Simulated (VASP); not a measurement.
# TlI in VASP: further runs

Runs on TlI. Level: r2SCAN+D3(BJ). Tasks: single point.

All numbers are computed with VASP 6.6.1; they aren't measurements. Logs are shortened: lines on timing, memory, paths and dates and some standing lists are left out, and cuts for length are marked.

**1. The cell of the first run**

The typed cell holds 2 atoms: a = 4.198 Å, b = 4.198 Å, c = 4.198 Å, α = 90.00°, β = 90.00°, γ = 90.00°.

**2. Single point, r2SCAN+D3(BJ)**

POSCAR

```
TlI
1.0
    4.1980000000      0.0000000000      0.0000000000
    0.0000000000      4.1980000000      0.0000000000
    0.0000000000      0.0000000000      4.1980000000
Tl I
1 1
Direct
    0.0004983325      0.0005440686      0.0003446879
    0.4991974750      0.4991238685      0.4994449738
```

INCAR.step1

```
PREC = Accurate
ENCUT = 520
ISMEAR = 0
SIGMA = 0.01
LREAL = False
LASPH = True
NELM = 100
NBANDS = 17
GGA = PE
ALGO = Normal
EDIFF = 1E-4
LWAVE = True
LCHARG = False
```

INCAR.step2

```
PREC = Accurate
ENCUT = 520
EDIFF = 1E-7
ISMEAR = 0
SIGMA = 0.01
LREAL = False
LASPH = True
NELM = 100
ALGO = Normal
ISIF = 2
LWAVE = False
LCHARG = True
METAGGA = R2SCAN
LMIXTAU = True
IVDW = 12
VDW_S6 = 1.0
VDW_S8 = 0.78981345
VDW_A1 = 0.49484001
VDW_A2 = 5.73083694
LELF = True
LVHAR = True
NBANDS = 17
ISTART = 1
```

KPOINTS

```
Automatic mesh
0
Gamma
  4 4 4
```

Potentials or basis: VASP PAW PBE potentials, release 64 (Tl_d, I).

On the command line:

```
cat potpaw_PBE.64/Tl_d/POTCAR potpaw_PBE.64/I/POTCAR > POTCAR
cp INCAR.step1 INCAR
mpirun -np 1 vasp_std > vasp.out
cp INCAR.step2 INCAR
mpirun -np 1 vasp_std > vasp.out
```

OUTCAR:

```text
PREC = Accurate
   ENCUT = 520
   EDIFF = 1E-7
   ISMEAR = 0
   LREAL = False
   LASPH = True
   NELM = 100
   ISIF = 2
   METAGGA = R2SCAN
   IVDW = 12
   ISTART = 1
 IVDW          = 12

 ion  position               nearest neighbor table
   1  0.000  0.001  0.000-   2 3.63   2 3.63   2 3.63   2 3.63   2 3.64   2 3.64   2 3.64   2 3.64

   2  0.499  0.499  0.499-   1 3.63   1 3.63   1 3.63   1 3.63   1 3.64   1 3.64   1 3.64   1 3.64

  LATTYP: Found a simple cubic cell.
 ALAT       =     4.1980000000

  Lattice vectors:

 A1 = (   4.1980000000,   0.0000000000,   0.0000000000)
 A2 = (   0.0000000000,   4.1980000000,   0.0000000000)
 A3 = (   0.0000000000,   0.0000000000,   4.1980000000)

Analysis of symmetry for initial positions (statically):
=====================================================================
 Subroutine PRICEL returns:
 Original cell was already a primitive cell.

 Routine SETGRP: Setting up the symmetry group for a
 simple cubic supercell.

 Subroutine GETGRP returns: Found  1 space group operations
 (whereof  1 operations were pure point group operations)
 out of a pool of 48 trial point group operations.

The static configuration has the point symmetry C_1 .

Analysis of symmetry for dynamics (positions and initial velocities):
=====================================================================
 Subroutine PRICEL returns:
 Original cell was already a primitive cell.

 Routine SETGRP: Setting up the symmetry group for a
 simple cubic supercell.

 Subroutine GETGRP returns: Found  1 space group operations
 (whereof  1 operations were pure point group operations)
 out of a pool of 48 trial point group operations.

The dynamic configuration has the point symmetry C_1 .

 Subroutine INISYM returns: Found  1 space group operations
 (whereof  1 operations are pure point group operations),
 and found     1 'primitive' translations

----------------------------------------------------------------------------------------

                                     Primitive cell

  volume of cell :      73.9822

  direct lattice vectors                    reciprocal lattice vectors
     4.198000000  0.000000000  0.000000000     0.238208671  0.000000000  0.000000000
     0.000000000  4.198000000  0.000000000     0.000000000  0.238208671  0.000000000
     0.000000000  0.000000000  4.198000000     0.000000000  0.000000000  0.238208671

  length of vectors
     4.198000000  4.198000000  4.198000000     0.238208671  0.238208671  0.238208671

  position of ions in fractional coordinates (direct lattice)
     0.000498333  0.000544069  0.000344688
     0.499197475  0.499123868  0.499444974

  ion indices of the primitive-cell ions
   primitive index   ion index
                 1           1
                 2           2

----------------------------------------------------------------------------------------

 KPOINTS: Automatic mesh

Automatic generation of k-mesh.
 Grid dimensions read from file:
 generate k-points for:    4    4    4

 Generating k-lattice:

  Cartesian coordinates                     Fractional coordinates (reciprocal lattice)
     0.059552168  0.000000000  0.000000000     0.250000000  0.000000000  0.000000000
     0.000000000  0.059552168  0.000000000     0.000000000  0.250000000  0.000000000
     0.000000000  0.000000000  0.059552168     0.000000000  0.000000000  0.250000000

  Length of vectors
     0.059552168  0.059552168  0.059552168

  Shift w.r.t. Gamma in fractional coordinates (k-lattice)
     0.000000000  0.000000000  0.000000000

 Subroutine IBZKPT returns following result:
 ===========================================

 Found     36 irreducible k-points:

 Following reciprocal coordinates:
            Coordinates               Weight
  0.000000  0.000000  0.000000      1.000000
  0.250000  0.000000  0.000000      2.000000
  0.000000  0.250000  0.000000      2.000000
  0.000000  0.000000  0.250000      2.000000
  0.500000  0.000000  0.000000      1.000000
  0.000000  0.500000  0.000000      1.000000
[... 16 lines left out ...]
  0.250000  0.250000  0.250000      2.000000
 -0.250000  0.250000  0.250000      2.000000
 [... further k-points ...]
   k-points           NKPTS =     36   k-points in BZ     NKDIM =     36   number of bands    NBANDS=     17
   number of dos      NEDOS =    301   number of ions     NIONS =      2
   total plane-waves  NPLWV =  32768
   dimension x,y,z NGX =    32 NGY =   32 NGZ =   32
   dimension x,y,z NGXF=    64 NGYF=   64 NGZF=   64
   ions per type =               1   1
   NGX,Y,Z   is equivalent  to a cutoff of  12.67, 12.67, 12.67 a.u.
   NGXF,Y,Z  is equivalent  to a cutoff of  25.34, 25.34, 25.34 a.u.
 SYSTEM =  unknown system
   PREC   = accura    normal or accurate (medium, high low for compatibility)
   ISTART =      1    job   : 0-new  1-cont  2-samecut
   ICHARG =      0    charge: 1-file 2-atom 10-const
   ISPIN  =      1    spin polarized calculation?
   LNONCOLLINEAR =      F non collinear calculations
   LSORBIT =      F    spin-orbit coupling
   LASPH  =      T    aspherical Exc in radial PAW
   ENCUT  =  520.0 eV  38.22 Ry    6.18 a.u.   7.81  7.81  7.81*2*pi/ulx,y,z
   NELM   =    100;   NELMIN=  2; NELMDL=  0     # of ELM steps
   EDIFF  = 0.1E-06   stopping-criterion for ELM
   LREAL  =      F    real-space projection
   EDIFFG = 0.1E-05   stopping-criterion for IOM
   NSW    =      0    number of steps for IOM
   IBRION =     -1    ionic relax: 0-MD 1-quasi-New 2-CG
   NFREE  =      0    steps in history (QN), initial steepest desc. (CG)
   ISIF   =      2    stress and relaxation
   ISYM   =      2    0-nonsym 1-usesym 2-fastsym
   POTIM  = 0.5000    time-step for ionic-motion
   TEBEG  =    0.0;   TEEND  =   0.0 temperature during run
   PSTRESS=    0.0 pullay stress
   NELECT =      20.0000    total number of electrons
   NUPDOWN=      -1.0000    fix difference up-down
   EMIN   =  10.00;   EMAX   =-10.00  energy-range for DOS
   EFERMI =   0.00;   METHOD = LEGACY
   ISMEAR =     0;   SIGMA  =   0.01  broadening in eV -4-tet -1-fermi 0-gaus
   EFERMI_NEDOS =   21; number of points for ismear=-14 and -15
   IALGO  =     38    algorithm
   IMIX   =      4    mixing-type and parameters
     AMIX     =   0.40;   BMIX     =  1.00
     AMIX_MAG =   1.60;   BMIX_MAG =  1.00
[... 26 lines left out ...]

 E-fermi :   3.1397     XC(G=0):  -9.2106

 val. band max:        3.0816683014   @ k =   0.0000   0.0000   0.5000
 cond. band min:       5.0971080193   @ k =   0.5000   0.5000   0.5000
 fundamental gap:      2.0154397178
 Fermi energy:         3.1397127498

 k-point     1 :       0.0000    0.0000    0.0000
  band No.  band energies     occupation
      1      -8.9810      2.00000
      2      -7.5410      2.00000
      3      -7.5410      2.00000
      4      -7.4294      2.00000
      5      -7.4294      2.00000
      6      -7.4294      2.00000
[... 9 lines left out ...]
     16      14.0167      0.00000
     17      15.3953      0.00000

 k-point     2 :       0.2500    0.0000    0.0000
  band No.  band energies     occupation
      1      -8.8048      2.00000
      2      -7.5381      2.00000
      3      -7.4987      2.00000
      4      -7.4489      2.00000
      5      -7.4489      2.00000
      6      -7.4278      2.00000
[... 9 lines left out ...]
     16      14.1907      0.00000
     17      15.3167      0.00000

 k-point     3 :       0.0000    0.2500    0.0000
  band No.  band energies     occupation
      1      -8.8048      2.00000
      2      -7.5381      2.00000
      3      -7.4987      2.00000
      4      -7.4489      2.00000
      5      -7.4489      2.00000
      6      -7.4278      2.00000
[... 9 lines left out ...]
     16      14.1908      0.00000
     17      15.3166      0.00000

 k-point     4 :       0.0000    0.0000    0.2500
  band No.  band energies     occupation
      1      -8.8048      2.00000
      2      -7.5381      2.00000
      3      -7.4987      2.00000
      4      -7.4489      2.00000
      5      -7.4489      2.00000
      6      -7.4278      2.00000
[... 9 lines left out ...]
     16      14.1907      0.00000
     17      15.3165      0.00000

 k-point     5 :       0.5000    0.0000    0.0000
  band No.  band energies     occupation
      1      -8.6059      2.00000
      2      -7.5351      2.00000
      3      -7.4682      2.00000
      4      -7.4682      2.00000
      5      -7.4577      2.00000
      6      -7.4262      2.00000
[... 9 lines left out ...]
     16      15.6324      0.00000
     17      16.3171      0.00000

 k-point     6 :       0.0000    0.5000    0.0000
  band No.  band energies     occupation
      1      -8.6059      2.00000
      2      -7.5351      2.00000
      3      -7.4682      2.00000
      4      -7.4682      2.00000
      5      -7.4577      2.00000
      6      -7.4262      2.00000
[... 9 lines left out ...]
     16      15.6324      0.00000
     17      16.3167      0.00000

 k-point     7 :       0.0000    0.0000    0.5000
  band No.  band energies     occupation
      1      -8.6059      2.00000
      2      -7.5351      2.00000
      3      -7.4682      2.00000
      4      -7.4682      2.00000
      5      -7.4577      2.00000
      6      -7.4262      2.00000
[... 9 lines left out ...]
     16      15.6325      0.00000
     17      16.3174      0.00000

 k-point     8 :       0.2500    0.2500    0.0000
  band No.  band energies     occupation
      1      -8.6902      2.00000
      2      -7.5166      2.00000
      3      -7.4726      2.00000
      4      -7.4474      2.00000
      5      -7.4430      2.00000
      6      -7.4164      2.00000
[... 9 lines left out ...]
     16      13.0017      0.00000
     17      13.4562      0.00000
[... 203 lines left out ...]
      1      -8.5760      2.00000
      2      -7.5086      2.00000
      3      -7.4624      2.00000
      4      -7.4414      2.00000
      5      -7.4333      2.00000
      6      -7.3642      2.00000
[... 9 lines left out ...]
     16      13.5973      0.00000
     17      14.3866      0.00000

 k-point    20 :       0.5000    0.5000    0.0000
  band No.  band energies     occupation
      1      -8.5510      2.00000
      2      -7.4936      2.00000
      3      -7.4565      2.00000
      4      -7.4565      2.00000
      5      -7.3979      2.00000
      6      -7.2411      2.00000
[... 9 lines left out ...]
     16      12.6306      0.00000
     17      12.6307      0.00000

 k-point    21 :       0.0000    0.5000    0.5000
  band No.  band energies     occupation
      1      -8.5510      2.00000
      2      -7.4936      2.00000
      3      -7.4565      2.00000
      4      -7.4565      2.00000
      5      -7.3979      2.00000
      6      -7.2411      2.00000
[... 9 lines left out ...]
     16      12.6306      0.00000
     17      12.6307      0.00000

 k-point    22 :       0.5000    0.0000    0.5000
  band No.  band energies     occupation
      1      -8.5510      2.00000
      2      -7.4936      2.00000
      3      -7.4565      2.00000
      4      -7.4565      2.00000
      5      -7.3979      2.00000
      6      -7.2411      2.00000
[... 9 lines left out ...]
     16      12.6306      0.00000
     17      12.6307      0.00000

 k-point    23 :       0.2500    0.2500    0.2500
  band No.  band energies     occupation
      1      -8.5840      2.00000
      2      -7.4726      2.00000
      3      -7.4726      2.00000
      4      -7.4645      2.00000
      5      -7.4645      2.00000
      6      -7.3730      2.00000
[... 9 lines left out ...]
     16      13.2855      0.00000
     17      15.5811      0.00000

 k-point    24 :      -0.2500    0.2500    0.2500
  band No.  band energies     occupation
      1      -8.5840      2.00000
      2      -7.4726      2.00000
      3      -7.4726      2.00000
      4      -7.4645      2.00000
      5      -7.4645      2.00000
      6      -7.3730      2.00000
[... 9 lines left out ...]
     16      13.2855      0.00000
     17      15.5811      0.00000

 [... further k-points ...]

------------------------ aborting loop because EDIFF is reached ----------------------------------------

 Edisp (eV)   -0.28850

 E8    (eV) :    -0.1108

  FORCE on cell =-STRESS in cart. coord.  units (eV):
  Direction    XX          YY          ZZ          XY          YZ          ZX
  --------------------------------------------------------------------------------------
  -------------------------------------------------------------------------------------
  Total       0.09136     0.09137     0.09136     0.00009     0.00006     0.00006
  in kB       1.97860     1.97863     1.97854     0.00191     0.00131     0.00120
  external pressure =        1.98 kB  Pullay stress =        0.00 kB

 VOLUME and BASIS-vectors are now :
 -----------------------------------------------------------------------------
  energy-cutoff  :      520.00
  volume of cell :       73.98
      direct lattice vectors                 reciprocal lattice vectors
     4.198000000  0.000000000  0.000000000     0.238208671  0.000000000  0.000000000
     0.000000000  4.198000000  0.000000000     0.000000000  0.238208671  0.000000000
     0.000000000  0.000000000  4.198000000     0.000000000  0.000000000  0.238208671

 POSITION                                       TOTAL-FORCE (eV/Angst)
 -----------------------------------------------------------------------------------
      0.00209      0.00228      0.00145        -0.001206     -0.001317     -0.000832
      2.09563      2.09532      2.09667         0.001206      0.001317      0.000832
 -----------------------------------------------------------------------------------
    total drift:                               -0.000316     -0.000343     -0.000220

  FREE ENERGIE OF THE ION-ELECTRON SYSTEM (eV)
  ---------------------------------------------------
  free  energy   TOTEN  =       -79.4707828421 eV

  energy  without entropy=      -79.4707828421  energy(sigma->0) =      -79.47078284
```

Wall time 56 s (1 thread of Intel Xeon Platinum 8559C (Emerald Rapids), shared host); peak memory 0.21 GiB.

What came out:

| Item | Value |
| --- | --- |
| Free energy | -79.4708 eV |
| Pressure | 0.2 GPa |
| Band gap on the k mesh | 2.02 eV (least direct gap 2.41 eV) |
| Dispersion energy per atom | -0.144 eV |

Caveat: the PAW data sets were made with another functional, which shifts forces and pressure a little; spin-orbit coupling is left out, which moves the levels of the heavy elements.

**3. Single point, r2SCAN+D3(BJ)**

POSCAR

```
TlI
1.0
    4.1980000000      0.0000000000      0.0000000000
    0.0000000000      4.1980000000      0.0000000000
    0.0000000000      0.0000000000      4.1980000000
Tl I
1 1
Direct
    0.0009961887      0.0010876608      0.0006888995
    0.4983956646      0.4982484516      0.4988904240
```

INCAR.step1

```
PREC = Accurate ; ENCUT = 520
ISMEAR = 0 ; SIGMA = 0.01
LREAL = F ; LASPH = T
NELM = 100 ; NBANDS = 17
GGA = PE ; ALGO = Normal
EDIFF = 1E-4 ; LWAVE = T
LCHARG = F
```

INCAR.step2

```
PREC = Accurate ; ENCUT = 520
EDIFF = 1E-6 ; ISMEAR = 0
SIGMA = 0.01 ; LREAL = F
LASPH = T ; NELM = 100
ALGO = Normal ; ISIF = 2
LWAVE = F ; LCHARG = F
METAGGA = R2SCAN ; LMIXTAU = T
IVDW = 12 ; VDW_S6 = 1.0
VDW_S8 = 0.78981345 ; VDW_A1 = 0.49484001
VDW_A2 = 5.73083694 ; NBANDS = 17
ISTART = 1
```

KPOINTS

```
regular mesh
0
Gamma
  4 4 4
```

Potentials or basis: VASP PAW PBE potentials, release 64 (Tl_d, I).

On the command line:

```
cat potpaw_PBE.64/Tl_d/POTCAR potpaw_PBE.64/I/POTCAR > POTCAR
cp INCAR.step1 INCAR
mpirun -np 1 vasp_std > vasp.out
cp INCAR.step2 INCAR
mpirun -np 1 vasp_std > vasp.out
```

Run time: 49 s. Hardware: 1 thread of Intel Xeon Platinum 8559C (Emerald Rapids), shared host; peak memory 0.21 GiB.

Results (log left out):

```
Free energy                : -79.4708 eV
Pressure                   : 0.2 GPa
Largest force              : 0.004 eV/Å
Band gap on the k mesh     : 2.02 eV (least direct gap 2.41 eV)
Dispersion energy per atom : -0.144 eV
```

Forces on the atoms (eV/Å):
```
Tl  -0.002 -0.003 -0.002
I    0.002  0.003  0.002
```

Levels at points of the mesh, in eV from the valence-band top:
```tsv
k point	band 8	band 9	band 10	band 11	band 12	band 13
(0.00, 0.00, 0.00)	-0.95	-0.95	-0.95	6.32	6.32	7.02
(0.50, 0.00, 0.00)	-0.35	-0.35	0.00	2.41	5.19	5.19
(0.00, 0.50, 0.00)	-0.35	-0.35	0.00	2.41	5.19	5.19
(0.00, 0.00, 0.50)	-0.35	-0.35	0.00	2.41	5.19	5.19
(0.50, 0.50, 0.00)	-2.79	-2.79	-0.19	5.23	5.23	6.55
(0.00, 0.50, 0.50)	-2.79	-2.79	-0.19	5.23	5.23	6.55
(0.50, 0.00, 0.50)	-2.79	-2.79	-0.19	5.23	5.23	6.55
(0.50, 0.50, 0.50)	-1.77	-1.77	-1.77	2.02	2.02	2.02
```

Caveat: the PAW data sets were made with another functional, which shifts forces and pressure a little; spin-orbit coupling is left out, which moves the levels of the heavy elements. A k mesh can miss the band edges.

**4. Single point, r2SCAN+D3(BJ)**

POSCAR

```
TlI
1.0
    4.1980000000      0.0000000000      0.0000000000
    0.0000000000      4.1980000000      0.0000000000
    0.0000000000      0.0000000000      4.1980000000
Tl I
1 1
Direct
    0.0014933302      0.0016303001      0.0010328728
    0.4975950453      0.4973744640      0.4983365889
```

INCAR.step1

```
ALGO = Normal
EDIFF = 1E-4
ENCUT = 520
GGA = PE
ISMEAR = 0
LASPH = T
LCHARG = F
LREAL = F
LWAVE = T
NBANDS = 17
NELM = 100
PREC = Accurate
SIGMA = 0.01
```

INCAR.step2

```
ALGO = Normal
EDIFF = 1E-6
ENCUT = 520
ISIF = 2
ISMEAR = 0
ISTART = 1
IVDW = 12
LASPH = T
LCHARG = F
LMIXTAU = T
LREAL = F
LWAVE = F
METAGGA = R2SCAN
NBANDS = 17
NELM = 100
PREC = Accurate
SIGMA = 0.01
VDW_A1 = 0.49484001
VDW_A2 = 5.73083694
VDW_S6 = 1.0
VDW_S8 = 0.78981345
```

KPOINTS

```
k-points
0
Gamma
  4 4 4
```

On the command line:

```
cat potpaw_PBE.64/Tl_d/POTCAR potpaw_PBE.64/I/POTCAR > POTCAR
cp INCAR.step1 INCAR
mpirun -np 1 vasp_std > vasp.out
cp INCAR.step2 INCAR
mpirun -np 1 vasp_std > vasp.out
```

Wall time 47 s (1 thread of Intel Xeon Platinum 8559C (Emerald Rapids), shared host); peak memory 0.21 GiB.

It converged, with:

```
Free energy                : -79.4707 eV
Pressure                   : 0.2 GPa
Largest force              : 0.006 eV/Å
Band gap on the k mesh     : 2.02 eV (least direct gap 2.41 eV)
Dispersion energy per atom : -0.144 eV
```

Forces in eV/Å, atoms in the order of the input:
```
Tl  -0.004 -0.004 -0.003
I    0.004  0.004  0.003
```

Levels at points of the mesh, in eV from the valence-band top:
```tsv
k point	band 6	band 7	band 8	band 9	band 10	band 11	band 12	band 13	band 14	band 15
(0.00, 0.00, 0.00)	-10.51	-4.37	-0.95	-0.95	-0.95	6.32	6.32	7.02	7.02	7.02
(0.50, 0.00, 0.00)	-10.51	-5.61	-0.35	-0.35	0.00	2.41	5.19	5.19	7.28	9.54
(0.00, 0.50, 0.00)	-10.51	-5.61	-0.35	-0.35	0.00	2.41	5.19	5.19	7.28	9.54
(0.00, 0.00, 0.50)	-10.51	-5.61	-0.35	-0.35	0.00	2.41	5.19	5.19	7.28	9.54
(0.50, 0.50, 0.00)	-10.32	-4.14	-2.79	-2.79	-0.19	5.23	5.23	6.55	7.56	9.11
(0.00, 0.50, 0.50)	-10.32	-4.14	-2.79	-2.79	-0.19	5.23	5.23	6.55	7.56	9.11
(0.50, 0.00, 0.50)	-10.32	-4.14	-2.79	-2.79	-0.19	5.23	5.23	6.55	7.56	9.11
(0.50, 0.50, 0.50)	-10.48	-3.39	-1.77	-1.77	-1.77	2.02	2.02	2.02	13.79	13.79
```

Caveat: the PAW data sets were made with another functional, which shifts forces and pressure a little; spin-orbit coupling is left out, which moves the levels of the heavy elements. r2SCAN opens gaps a little over a GGA but as a rule still falls short of measured ones.
